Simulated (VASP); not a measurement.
# LiRh (P-6m2) in VASP: a series of runs

Runs on LiRh. Level: PBEsol. Tasks: single point.

Program: VASP 6.6.1. These are calculated values, not measurements. Logs are shortened: lines on timing, memory, paths and dates and some standing lists are left out, and cuts for length are marked.

## (1) The cell of the first run

It takes space group P-6m2 (No. 187, hexagonal). Conventional cell: a = 2.598 Å, b = 2.598 Å, c = 4.238 Å, α = 90.00°, β = 90.00°, γ = 120.00°. Li (site symmetry -6m2) has 6 Rh at 2.60 Å and 6 Li at 2.60 Å within 3.4 Å. Rh (site symmetry -6m2) has 6 Li at 2.60 Å and 6 Rh at 2.60 Å within 3.4 Å.

## (2) Single point, PBEsol

Contents of INCAR:

```
SYSTEM = LiRh
  ALGO = Normal
  EDIFF = 1E-6
  ENCUT = 520
  GGA = PS
  ISIF = 2
  ISMEAR = -1
  LASPH = .True.
  LCHARG = .False.
  LREAL = .False.
  LWAVE = .False.
  NBANDS = 16
  NELM = 80
  PREC = Accurate
  SIGMA = 0.1
```

Contents of KPOINTS:

```
k-points
0
Gamma
  12 12 7
  0 0 0
```

Contents of POSCAR:

```
LiRh
1.0
    2.5981562361      0.0000000000      0.0000000000
   -1.2990781181      2.2500701083      0.0000000000
    0.0000000000      0.0000000000      4.2382811763
Li Rh
1 1
Direct
    0.0000000000      0.0000000000      0.5000000000
    0.6666666667      0.3333333333      0.0000000000
```

Potentials or basis: VASP PAW PBE potentials, release 64 (Li_sv, Rh_pv).

The run is started by

```console
$ cat potpaw_PBE.64/Li_sv/POTCAR potpaw_PBE.64/Rh_pv/POTCAR > POTCAR
$ mpirun -np 1 vasp_std > vasp.out
```

OUTCAR:

```text
SYSTEM = LiRh
   EDIFF = 1E-6
   ENCUT = 520
   GGA = PS
   ISIF = 2
   ISMEAR = -1
   LASPH = .True.
   LREAL = .False.
   NELM = 80
   PREC = Accurate

 ion  position               nearest neighbor table
   1  0.000  0.000  0.500-   2 2.60   2 2.60   2 2.60   2 2.60   2 2.60   2 2.60
   2  0.667  0.333  0.000-   1 2.60   1 2.60   1 2.60   1 2.60   1 2.60   1 2.60

  LATTYP: Found a hexagonal cell.
 ALAT       =     2.5981562361
 C/A-ratio  =     1.6312649399

  Lattice vectors:

 A1 = (   2.5981562361,   0.0000000000,   0.0000000000)
 A2 = (  -1.2990781181,   2.2500701083,   0.0000000000)
 A3 = (   0.0000000000,   0.0000000000,   4.2382811763)

Analysis of symmetry for initial positions (statically):
=====================================================================
 Subroutine PRICEL returns:
 Original cell was already a primitive cell.

 Routine SETGRP: Setting up the symmetry group for a
 hexagonal supercell.

 Subroutine GETGRP returns: Found 12 space group operations
 (whereof 12 operations were pure point group operations)
 out of a pool of 24 trial point group operations.

The static configuration has the point symmetry D_3h.

Analysis of symmetry for dynamics (positions and initial velocities):
=====================================================================
 Subroutine PRICEL returns:
 Original cell was already a primitive cell.

 Routine SETGRP: Setting up the symmetry group for a
 hexagonal supercell.

 Subroutine GETGRP returns: Found 12 space group operations
 (whereof 12 operations were pure point group operations)
 out of a pool of 24 trial point group operations.

The dynamic configuration has the point symmetry D_3h.

 Subroutine INISYM returns: Found 12 space group operations
 (whereof 12 operations are pure point group operations),
 and found     1 'primitive' translations

----------------------------------------------------------------------------------------

                                     Primitive cell

  volume of cell :      24.7771

  direct lattice vectors                    reciprocal lattice vectors
     2.598156236  0.000000000  0.000000000     0.384888324  0.222215298  0.000000000
    -1.299078118  2.250070108  0.000000000     0.000000000  0.444430596  0.000000000
     0.000000000  0.000000000  4.238281176     0.000000000  0.000000000  0.235944705

  length of vectors
     2.598156236  2.598156933  4.238281176     0.444430716  0.444430596  0.235944705

  position of ions in fractional coordinates (direct lattice)
     0.000000000  0.000000000  0.500000000
     0.666666667  0.333333333  0.000000000

  ion indices of the primitive-cell ions
   primitive index   ion index
                 1           1
                 2           2

----------------------------------------------------------------------------------------

 KPOINTS: k-points

Automatic generation of k-mesh.
 Grid dimensions read from file:
 generate k-points for:   12   12    7

 Generating k-lattice:

  Cartesian coordinates                     Fractional coordinates (reciprocal lattice)
     0.032074027  0.018517942  0.000000000     0.083333333 -0.000000000  0.000000000
     0.000000000  0.037035883  0.000000000     0.000000000  0.083333333  0.000000000
     0.000000000  0.000000000  0.033706386     0.000000000  0.000000000  0.142857143

  Length of vectors
     0.037035893  0.037035883  0.033706386

  Shift w.r.t. Gamma in fractional coordinates (k-lattice)
     0.000000000  0.000000000  0.000000000

 Subroutine IBZKPT returns following result:
 ===========================================

 Found     76 irreducible k-points:

 Following reciprocal coordinates:
            Coordinates               Weight
  0.000000  0.000000  0.000000      1.000000
  0.083333  0.000000  0.000000      6.000000
  0.166667  0.000000  0.000000      6.000000
  0.250000 -0.000000  0.000000      6.000000
  0.333333  0.000000  0.000000      6.000000
  0.416667  0.000000  0.000000      6.000000
[... 16 lines left out ...]
  0.250000 -0.000000  0.142857     12.000000
  0.333333  0.000000  0.142857     12.000000
 [... further k-points ...]
   k-points           NKPTS =     76   k-points in BZ     NKDIM =     76   number of bands    NBANDS=     16
   number of dos      NEDOS =    301   number of ions     NIONS =      2
   total plane-waves  NPLWV =  12800
   dimension x,y,z NGX =    20 NGY =   20 NGZ =   32
   dimension x,y,z NGXF=    40 NGYF=   40 NGZF=   64
   ions per type =               1   1
   NGX,Y,Z   is equivalent  to a cutoff of  12.80, 12.80, 12.55 a.u.
   NGXF,Y,Z  is equivalent  to a cutoff of  25.59, 25.59, 25.10 a.u.
 SYSTEM =  LiRh
   PREC   = accura    normal or accurate (medium, high low for compatibility)
   ISTART =      0    job   : 0-new  1-cont  2-samecut
   ICHARG =      2    charge: 1-file 2-atom 10-const
   ISPIN  =      1    spin polarized calculation?
   LNONCOLLINEAR =      F non collinear calculations
   LSORBIT =      F    spin-orbit coupling
   LASPH  =      T    aspherical Exc in radial PAW
   ENCUT  =  520.0 eV  38.22 Ry    6.18 a.u.   4.83  4.83  7.88*2*pi/ulx,y,z
   NELM   =     80;   NELMIN=  2; NELMDL= -5     # of ELM steps
   EDIFF  = 0.1E-05   stopping-criterion for ELM
   LREAL  =      F    real-space projection
   EDIFFG = 0.1E-04   stopping-criterion for IOM
   NSW    =      0    number of steps for IOM
   IBRION =     -1    ionic relax: 0-MD 1-quasi-New 2-CG
   NFREE  =      0    steps in history (QN), initial steepest desc. (CG)
   ISIF   =      2    stress and relaxation
   ISYM   =      2    0-nonsym 1-usesym 2-fastsym
   POTIM  = 0.5000    time-step for ionic-motion
   TEBEG  =    0.0;   TEEND  =   0.0 temperature during run
   PSTRESS=    0.0 pullay stress
   NELECT =      18.0000    total number of electrons
   NUPDOWN=      -1.0000    fix difference up-down
   EMIN   =  10.00;   EMAX   =-10.00  energy-range for DOS
   EFERMI =   0.00;   METHOD = LEGACY
   ISMEAR =    -1;   SIGMA  =   0.10  broadening in eV -4-tet -1-fermi 0-gaus
   EFERMI_NEDOS =   21; number of points for ismear=-14 and -15
   IALGO  =     38    algorithm
   IMIX   =      4    mixing-type and parameters
     AMIX     =   0.40;   BMIX     =  1.00
     AMIX_MAG =   1.60;   BMIX_MAG =  1.00
  volume/ion in A,a.u.               =      12.39        83.60
  Fermi-wavevector in a.u.,A,eV,Ry     =   1.471687  2.781084 29.468330  2.165861
  Thomas-Fermi vector in A             =   2.586792
   LORBIT       =      0    0 simple, 1 ext, 2 COOP (PROOUT), +10 PAW based schemes
   GGA     = PS    functional components
   LHFCALC =     F    Hartree Fock is set to
   AEXX    =    0.0000 exact exchange contribution
   IVDW    =     0    specifies the selected vdW correction
   LEPSILON=     F    determine dielectric tensor
   LRPA    =     F    only Hartree local field effects (RPA)
 non-spin polarized calculation
  energy-cutoff  :      520.00
  volume of cell :       24.78
 maximum number of plane-waves:       687
 NGX is ok and might be reduce to    20
   NGX =  9   NGY =  9   NGZ = 15

 number of electron      17.9999992 magnetization

 Free energy of the ion-electron system (eV)
  ---------------------------------------------------
  ext. energy  EPLUGINS =         0.00000000
  ---------------------------------------------------
  free energy    TOTEN  =       -10.39153943 eV

  energy without entropy =      -10.35444692  energy(sigma->0) =      -10.37299317

 E-fermi :   7.2711     XC(G=0): -11.7280

 val. band max:        7.1416248248   @ k =   0.2500  -0.0000   0.0000
 cond. band min:       7.2886469107   @ k =   0.1667   0.0000   0.4286
 fundamental gap:      0.1470220859
 Fermi energy:         7.2710821952

 k-point     1 :       0.0000    0.0000    0.0000
  band No.  band energies     occupation
      1     -38.5200      2.00000
      2     -38.5125      2.00000
      3     -38.5125      2.00000
      4     -37.2669      2.00000
      5       0.9438      2.00000
      6       3.3534      2.00000
[... 8 lines left out ...]
     15      26.2433      0.00000
     16      28.8692      0.00000

 k-point     2 :       0.0833    0.0000    0.0000
  band No.  band energies     occupation
      1     -38.5679      2.00000
      2     -38.5254      2.00000
      3     -38.5122      2.00000
      4     -37.2613      2.00000
      5       1.2132      2.00000
      6       3.4541      2.00000
[... 8 lines left out ...]
     15      25.6641      0.00000
     16      28.3975      0.00000

 k-point     3 :       0.1667    0.0000    0.0000
  band No.  band energies     occupation
      1     -38.7175      2.00000
      2     -38.5604      2.00000
      3     -38.4908      2.00000
      4     -37.2459      2.00000
      5       1.9072      2.00000
      6       3.6967      2.00000
[... 8 lines left out ...]
     15      26.4412      0.00000
     16      27.3001      0.00000

 k-point     4 :       0.2500   -0.0000    0.0000
  band No.  band energies     occupation
      1     -38.9182      2.00000
      2     -38.6080      2.00000
      3     -38.4615      2.00000
      4     -37.2254      2.00000
      5       2.4661      2.00000
      6       3.8818      2.00000
[... 8 lines left out ...]
     15      24.9070      0.00000
     16      26.8286      0.00000

 k-point     5 :       0.3333    0.0000    0.0000
  band No.  band energies     occupation
      1     -39.1149      2.00000
      2     -38.6552      2.00000
      3     -38.4320      2.00000
      4     -37.2052      2.00000
      5       2.3098      2.00000
      6       3.8779      2.00000
[... 8 lines left out ...]
     15      22.7963      0.00000
     16      25.6037      0.00000

 k-point     6 :       0.4167    0.0000    0.0000
  band No.  band energies     occupation
      1     -39.2566      2.00000
      2     -38.6896      2.00000
      3     -38.4104      2.00000
      4     -37.1906      2.00000
      5       2.0197      2.00000
      6       3.4643      2.00000
[... 8 lines left out ...]
     15      21.0950      0.00000
     16      23.5104      0.00000

 k-point     7 :       0.5000   -0.0000    0.0000
  band No.  band energies     occupation
      1     -39.3079      2.00000
      2     -38.7021      2.00000
      3     -38.4025      2.00000
      4     -37.1851      2.00000
      5       1.9042      2.00000
      6       3.3241      2.00000
[... 8 lines left out ...]
     15      20.3202      0.00000
     16      22.5059      0.00000

 k-point     8 :       0.0833    0.0833    0.0000
  band No.  band energies     occupation
      1     -38.6675      2.00000
      2     -38.5522      2.00000
      3     -38.4976      2.00000
      4     -37.2508      2.00000
      5       1.7115      2.00000
      6       3.6463      2.00000
[... 8 lines left out ...]
     15      26.5282      0.00000
     16      28.0265      0.00000

 k-point     9 :       0.1667    0.0833    0.0000
  band No.  band energies     occupation
      1     -38.8353      2.00000
      2     -38.6009      2.00000
      3     -38.4722      2.00000
      4     -37.2329      2.00000
      5       2.4878      2.00000
      6       3.8557      2.00000
[... 8 lines left out ...]
     15      25.9004      0.00000
     16      27.4708      0.00000
[... 172 lines left out ...]
 k-point    19 :       0.3333    0.3333    0.0000
  band No.  band energies     occupation
      1     -39.0740      2.00000
      2     -39.0683      2.00000
      3     -38.3878      2.00000
      4     -37.1748      2.00000
      5       4.4352      2.00000
      6       4.4997      2.00000
[... 8 lines left out ...]
     15      20.6743      0.00000
     16      22.6091      0.00000

 k-point    20 :       0.0000    0.0000    0.1429
  band No.  band energies     occupation
      1     -38.5248      2.00000
      2     -38.5125      2.00000
      3     -38.5125      2.00000
      4     -37.2617      2.00000
      5       0.9869      2.00000
      6       3.4586      2.00000
[... 8 lines left out ...]
     15      26.2077      0.00000
     16      27.6721      0.00000

 k-point    21 :       0.0833    0.0000    0.1429
  band No.  band energies     occupation
      1     -38.5678      2.00000
      2     -38.5254      2.00000
      3     -38.5167      2.00000
      4     -37.2564      2.00000
      5       1.2609      2.00000
      6       3.5539      2.00000
[... 8 lines left out ...]
     15      25.5821      0.00000
     16      27.7099      0.00000

 k-point    22 :       0.1667    0.0000    0.1429
  band No.  band energies     occupation
      1     -38.7173      2.00000
      2     -38.5604      2.00000
      3     -38.4946      2.00000
      4     -37.2421      2.00000
      5       1.9645      2.00000
      6       3.7773      2.00000
[... 8 lines left out ...]
     15      26.0978      0.00000
     16      27.0915      0.00000

 k-point    23 :       0.2500   -0.0000    0.1429
  band No.  band energies     occupation
      1     -38.9178      2.00000
      2     -38.6080      2.00000
      3     -38.4643      2.00000
      4     -37.2230      2.00000
      5       2.5020      2.00000
      6       3.9246      2.00000
[... 8 lines left out ...]
     15      24.6168      0.00000
     16      26.5855      0.00000

 k-point    24 :       0.3333    0.0000    0.1429
  band No.  band energies     occupation
      1     -39.1144      2.00000
      2     -38.6552      2.00000
      3     -38.4338      2.00000
      4     -37.2040      2.00000
      5       2.3194      2.00000
      6       3.7766      2.00000
[... 8 lines left out ...]
     15      22.5061      0.00000
     16      25.4167      0.00000

 [... further k-points ...]

------------------------ aborting loop because EDIFF is reached ----------------------------------------

  FORCE on cell =-STRESS in cart. coord.  units (eV):
  Direction    XX          YY          ZZ          XY          YZ          ZX
  --------------------------------------------------------------------------------------
  -------------------------------------------------------------------------------------
  Total        0.8809659      0.8809665      0.7193046     -0.0000000      0.0000000      0.0000000
  in kB       56.9663767     56.9664174     46.5127854     -0.0000000      0.0000000      0.0000000
  external PRESSURE =      53.4818599 kB  Pullay stress =       0.0000000 kB

 VOLUME and BASIS-vectors are now :
 -----------------------------------------------------------------------------
  energy-cutoff  :      520.00
  volume of cell :       24.78
      direct lattice vectors                 reciprocal lattice vectors
     2.598156236  0.000000000  0.000000000     0.384888324  0.222215298  0.000000000
    -1.299078118  2.250070108  0.000000000     0.000000000  0.444430596  0.000000000
     0.000000000  0.000000000  4.238281176     0.000000000  0.000000000  0.235944705

 POSITION                                       TOTAL-FORCE (eV/Angst)
 -----------------------------------------------------------------------------------
      0.00000      0.00000      2.11914        -0.000000     -0.000000      0.000000
      1.29908      0.75002      0.00000         0.000000      0.000000      0.000000
 -----------------------------------------------------------------------------------
    total drift:                                0.000000      0.000000      0.000000

  FREE ENERGIE OF THE ION-ELECTRON SYSTEM (eV)
  ---------------------------------------------------
  free  energy   TOTEN  =       -10.3915394257 eV

  energy  without entropy=      -10.3544469159  energy(sigma->0) =      -10.37299317
```

Wall time 17 s (1 thread of Intel Xeon Platinum 8375C at 2.90GHz (Ice Lake), shared host); peak memory 0.15 GiB.

What came out:

| Item | Value |
| --- | --- |
| Free energy | -10.3915 eV |
| Band gap on the k mesh | zero (band 9 reaches 8.89 eV, above the bottom of band 10 at 7.06 eV) |

Levels at points of the mesh, in eV from the Fermi level:
| k point | band 7 | band 8 | band 9 | band 10 | band 11 | band 12 |
| --- | --- | --- | --- | --- | --- | --- |
| (0.00, 0.00, 0.00) | -2.38 | -2.38 | 0.27 | 0.27 | 0.66 | 8.08 |
| (0.50, 0.00, 0.00) | -2.20 | -0.51 | 1.52 | 1.62 | 5.16 | 8.27 |

Caveat: the cutoff is under 1.25 times the usual one of these potentials, so pressure, stress and relaxed cells hold a basis-set (Pulay) error; the PAW data sets were made with another functional, which shifts forces and pressure a little.

## (3) Single point, PBEsol

This run uses another cell than the first one, of 12.78 Å³/atom, 1.032 times its volume.

Contents of INCAR:

```
  PREC = Accurate
  ENCUT = 520
  EDIFF = 1E-7
  ISMEAR = -1
  SIGMA = 0.1
  LREAL = F
  LASPH = T
  NELM = 100
  ALGO = Normal
  ISIF = 2
  LWAVE = F
  LCHARG = T
  GGA = PS
  LELF = T
  LVHAR = T
  NBANDS = 16
```

Contents of KPOINTS:

```
regular mesh
0
Gamma
  12 12 7
```

Contents of POSCAR:

```
LiRh
1.0
    2.6255072591      0.0000000000      0.0000000000
   -1.3127536295      2.2737567974      0.0000000000
    0.0000000000      0.0000000000      4.2828979411
Li Rh
1 1
Direct
    0.0000000000      0.0000000000      0.5000000000
    0.6666666667      0.3333333333      0.0000000000
```

Potentials or basis: VASP PAW PBE potentials, release 64 (Li_sv, Rh_pv).

The run is started by

```console
$ cat potpaw_PBE.64/Li_sv/POTCAR potpaw_PBE.64/Rh_pv/POTCAR > POTCAR
$ mpirun -np 1 vasp_std > vasp.out
```

It took 24 s on 1 thread of Intel Xeon Platinum 8375C at 2.90GHz (Ice Lake), shared host; peak memory 0.15 GiB.

The run converged. Its results:

```yaml
Free_energy: -10.4075 eV
Band_gap_on_the_k_mesh: zero (band 9 reaches 8.43 eV, above the bottom of band 10 at 6.71 eV)
```

Levels at points of the mesh, in eV from the Fermi level:
```tsv
k point	band 5	band 6	band 7	band 8	band 9	band 10	band 11	band 12	band 13	band 14
(0.00, 0.00, 0.00)	-6.17	-3.76	-2.27	-2.27	0.26	0.26	0.70	7.85	17.58	18.65
(0.50, 0.00, 0.00)	-5.14	-3.76	-2.09	-0.48	1.50	1.53	5.02	8.16	10.40	12.68
```

Caveat: the cutoff is under 1.25 times the usual one of these potentials, so pressure, stress and relaxed cells hold a basis-set (Pulay) error; the PAW data sets were made with another functional, which shifts forces and pressure a little.

## (4) Single point, PBEsol

This run uses another cell than the first one, of 13.18 Å³/atom, 1.064 times its volume.

Contents of INCAR:

```
  ALGO = Normal
  EDIFF = 1E-6
  ENCUT = 520
  GGA = PS
  ISIF = 2
  ISMEAR = -1
  LASPH = True
  LCHARG = False
  LREAL = False
  LWAVE = False
  NBANDS = 16
  NELM = 100
  PREC = Accurate
  SIGMA = 0.1
```

Contents of KPOINTS:

```
k-points
0
Gamma
  12 12 7
```

Contents of POSCAR:

```
LiRh
1.0
    2.6523000000      0.0000000000      0.0000000000
   -1.3261500000      2.2969600000      0.0000000000
    0.0000000000      0.0000000000      4.3266040000
Li Rh
1 1
Direct
    0.0000000000      0.0000000000      0.5000000000
    0.6666666667      0.3333333333      0.0000000000
```

The run is started by

```console
$ cat potpaw_PBE.64/Li_sv/POTCAR potpaw_PBE.64/Rh_pv/POTCAR > POTCAR
$ mpirun -np 1 vasp_std > vasp.out
```

Run time: 20 s. Hardware: 1 thread of Intel Xeon Platinum 8375C at 2.90GHz (Ice Lake), shared host; peak memory 0.16 GiB.

The run converged. Its results:

```yaml
Free_energy: -10.4030 eV
Band_gap_on_the_k_mesh: zero (band 9 reaches 8.00 eV, above the bottom of band 10 at 6.37 eV)
```

Levels at points of the mesh, in eV from the Fermi level:
```
           k point  band 6  band 7  band 8  band 9  band 10  band 11  band 12  band 13
(0.00, 0.00, 0.00)   -3.62   -2.17   -2.17    0.25     0.25     0.74     7.63    17.51
(0.50, 0.00, 0.00)   -3.59   -2.00   -0.46    1.45     1.48     4.88     8.05    10.19
```

Caveat: the cutoff is under 1.25 times the usual one of these potentials, so pressure, stress and relaxed cells hold a basis-set (Pulay) error; the PAW data sets were made with another functional, which shifts forces and pressure a little.

(Part 1 of 2 ends here.)
